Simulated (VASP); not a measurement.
# La3In: structure and properties in VASP, part 2 of 2

What structure and properties does r2SCAN give La3In, and how near are they to the measured ones? The start is a cell from a database of measured crystal structures.

VASP 6.6.1; r2SCAN; plane waves and PAW (La, In_d).

So far. Step 11 (Volume scan with r2SCAN (run 6)): The pressure falls from -0.73 to -1.44 GPa. Step 11 (Volume scan with r2SCAN (run 6)): The run ends at a pressure of -1.44 GPa.

## Step 12: Volume scan with r2SCAN (run 7)

A prediction first. A parabola through the 6 pressures of evenly scaled cells so far, P = 0.04 -40.5 t +70 t² GPa with t = ln(V/V₁) and V₁ the volume at scale 1, gives -2.08 GPa at t = +0.0583.

Contents of INCAR:

```
SYSTEM = La3In
PREC = Accurate
ENCUT = 400
EDIFF = 1E-06
NELM = 100
ISMEAR = 1
SIGMA = 0.2
LREAL = .FALSE.
ALGO = Normal
METAGGA = R2SCAN
LASPH = .TRUE.
NBANDS = 29
LORBIT = 11
LWAVE = .FALSE.
LCHARG = .FALSE.
KPAR = 4
ISIF = 2
```

Contents of POSCAR:

```
La3In
1.0
    5.1738913773      0.0000000000      0.0000000000
    0.0000000000      5.1738913773      0.0000000000
    0.0000000000      0.0000000000      5.1738913773
La In
3 1
Direct
    0.0000000000      0.5000000000      0.5000000000
    0.5000000000      0.0000000000      0.5000000000
    0.5000000000      0.5000000000      0.0000000000
    0.0000000000      0.0000000000      0.0000000000
```

Contents of KPOINTS:

```
Automatic mesh
0
Gamma
5 5 5
0 0 0
```

The projector-augmented-wave data sets are La and In_d (PBE family, release 64).

Launch:

```console
$ mpirun -np 4 vasp_std
```

Wall time 19 s (4 MPI ranks of Intel Xeon 6975P-C (Granite Rapids), shared host); peak memory 0.89 GiB; 75 s of CPU time.

The pressure falls from -1.44 to -2.07 GPa. The parabola predicted -2.08 GPa, -0.01 GPa off.

## Step 13: The series together

Times are for 4 MPI ranks of Intel Xeon 6975P-C (Granite Rapids), shared host. The runs compared:

```csv
no.,volume scale,energy above the lowest point (meV/atom),pressure (GPa),time,memory (GiB)
1,0.94,18.08,2.820,14 s,0.77
2,0.96,8.23,1.815,19 s,0.9
3,0.98,2.3,0.8879,22 s,0.9
4,1,0,0.04079,22 s,0.92
5,1.02,1.05,-0.7304,22 s,0.92
6,1.04,5.15,-1.442,18 s,0.9
7,1.06,12.05,-2.073,19 s,0.89
```

## Step 14: Fit for r2SCAN

This step: Birch-Murnaghan fit, r2SCAN; plane waves and PAW (VASP 6.6.1).

This step runs nothing: it gathers the runs above.

Numbers from this step:

```yaml
pressure_derivative_of_the_bulk_modulus: 3.247
r_m_s_error_of_the_fit: 6.63e-6 eV/atom
minimum_inside_the_sampled_range: yes
bulk_modulus: 40.35 GPa
equilibrium_volume_of_the_fit: 32.78 Å³/atom
```

Table of energy above the fitted minimum by volume:

```csv
volume (Å³/atom),energy above the fitted minimum (eV/atom)
30.71,0.0181
31.36,0.00827
32.01,0.00234
32.67,4.1e-5
33.32,0.00109
33.97,0.00519
34.63,0.0121
```

The fitted volume lies +0.35 % from the relaxed one. At a finite cutoff and mesh the minimum of the energy and the zero of the stress don't quite coincide, and the relaxation stops at a threshold.

## Step 15: Vibrations at Γ (r2SCAN)

This step: r2SCAN; plane waves and PAW (La, In_d) (VASP 6.6.1).

Zone-centre modes test whether the atoms sit at a minimum within this cell. IBRION = 6 takes the force constants from differences of forces between displaced cells, so the forces must be tight.

INCAR, as its differences from that of step 12:

```diff
@@ -3,3 +3,3 @@
 ENCUT = 400
-EDIFF = 1E-06
+EDIFF = 1E-08
 NELM = 100
@@ -16,2 +16,6 @@
 KPAR = 4
+IBRION = 6
+NFREE = 2
+POTIM = 0.015
 ISIF = 2
+NSW = 1
```

Contents of POSCAR:

```
La3In
1.0
    5.0743686854      0.0000000000      0.0000000000
    0.0000000000      5.0743686854      0.0000000000
    0.0000000000      0.0000000000      5.0743686854
La In
3 1
Direct
    0.0000000000      0.5000000000      0.5000000000
    0.5000000000      0.0000000000      0.5000000000
    0.5000000000      0.5000000000      0.0000000000
    0.0000000000      0.0000000000      0.0000000000
```

Contents of KPOINTS:

```
Automatic mesh
0
Gamma
8 8 8
0 0 0
```

Launch:

```console
$ mpirun -np 4 vasp_std
```

Wall time 9.2 min (4 MPI ranks); peak memory 2.5 GiB; 36 min of CPU time.

The last energy, forces, stress and levels in OUTCAR belong to the last displaced cell, not to the cell of POSCAR.

This step gave:

* irreducible k-points: 35
* pressure of the cell: 0.05724 GPa
* largest force of the cell: 0 eV/Å

The modes at Γ (shares of kinetic energy by element, %):

```csv
mode,frequency (cm⁻¹),symmetry,La %,In %
1,-0.5,acoustic,79,21
2,-0.5,acoustic,79,21
3,-0.5,acoustic,79,21
4,29.6,T2u,100,0
5,29.6,T2u,100,0
6,29.6,T2u,100,0
7,87.4,T1u,34,66
8,87.4,T1u,34,66
9,87.4,T1u,34,66
10,96.8,T1u,87,13
11,96.8,T1u,87,13
12,96.8,T1u,87,13
```

Displacements in mode 5 (29.6 cm⁻¹), the largest set to 1:
```
La1  0.00 -1.00 -0.17
La2 -0.28  0.00  0.17
La3  0.28  1.00  0.00
In4  0.00  0.00  0.00
```

Displacements in mode 8 (87.4 cm⁻¹), the largest set to 1:
```
La1  0.00  0.00  0.09
La2  0.00  0.00  0.09
La3  0.00  0.00  0.64
In4  0.00  0.00 -1.00
```

The three acoustic modes lie within 0.5 cm⁻¹ of zero, and all others are real. By the characters of their eigenvectors the optical modes sort into (cm⁻¹) infrared active: T1u 87, T1u 97; silent: T2u 30.

## Step 16: Results

| Quantity | Value |
| --- | --- |
| relaxed volume | 32.67 Å³/atom |
| relaxed conventional cell a, b, c | 5.074, 5.074, 5.074 Å |
| space group after relaxing, within 0.02 Å | Pm-3m (No. 221) |
| band gap | none, a metal |
| DOS at the Fermi level | 8.62 states/eV/cell |
| bulk modulus from the fit | 40.3 GPa |
| volume from the fit | 32.8 Å³/atom |
| highest zone-centre mode | 96.8 cm⁻¹ |

**Reading.** With r2SCAN, La3In relaxes to 32.67 Å³/atom in space group Pm-3m (held by the symmetry of the run), comes out as a metal and has a bulk modulus of 40.3 GPa. Against the listed cell the volume lies -0.6 %. Bands along the symmetry lines (r2SCAN): Of the bands kept, 3 cross the Fermi level on this path. Vibrations at Γ (r2SCAN): The highest mode in this list at Γ, 96.8 cm⁻¹, is mostly motion of La (87 % of the kinetic energy). Spin-orbit coupling is left out, and with elements this heavy it would split and shift bands near the Fermi level. The k-sampling is coarse for a metal, so the Fermi level, pressures and the shape of the cell carry errors. Modes at Γ alone can't show that the crystal is stable at other wave vectors. No search among competing phases was made, and a listed structure need not be the one stable at ambient conditions. All values are for a static lattice at zero temperature.

Computed beside measured:

| quantity | measured | r2SCAN |
| --- | --- | --- |
| lattice constant a (Å) | 5.0785 | 5.074 (-0.1 %) |

Measured values from arxiv:2410.10443 (2024).

**Verdict.** The lattice constant a is off by -0.1 %: good agreement. The grades are ours: good and fair within 0.7 and 1.5 % for the lattice constant a. Zero-point motion and thermal expansion are not in the computed lattice constants.

[Lines on the potential files, build, host, timing and source positions are cut from VASP's logs without a mark.]

[Logs are printed without paths, hosts, clocks, repeated set-up lines and the standing remarks that a program may print on its own settings, such as how far it seeks lower states.]

[Hosts, paths, dates, database ids (printed as entryN), source tags and the programs' standing remarks are cut or masked in the printed files.]

[A measured line is paired with the nearest computed mode of its activity, which favours agreement.]

[In band tables of VASP the shares of atoms and orbitals are scaled to a sum of 1 inside the atoms' spheres.]
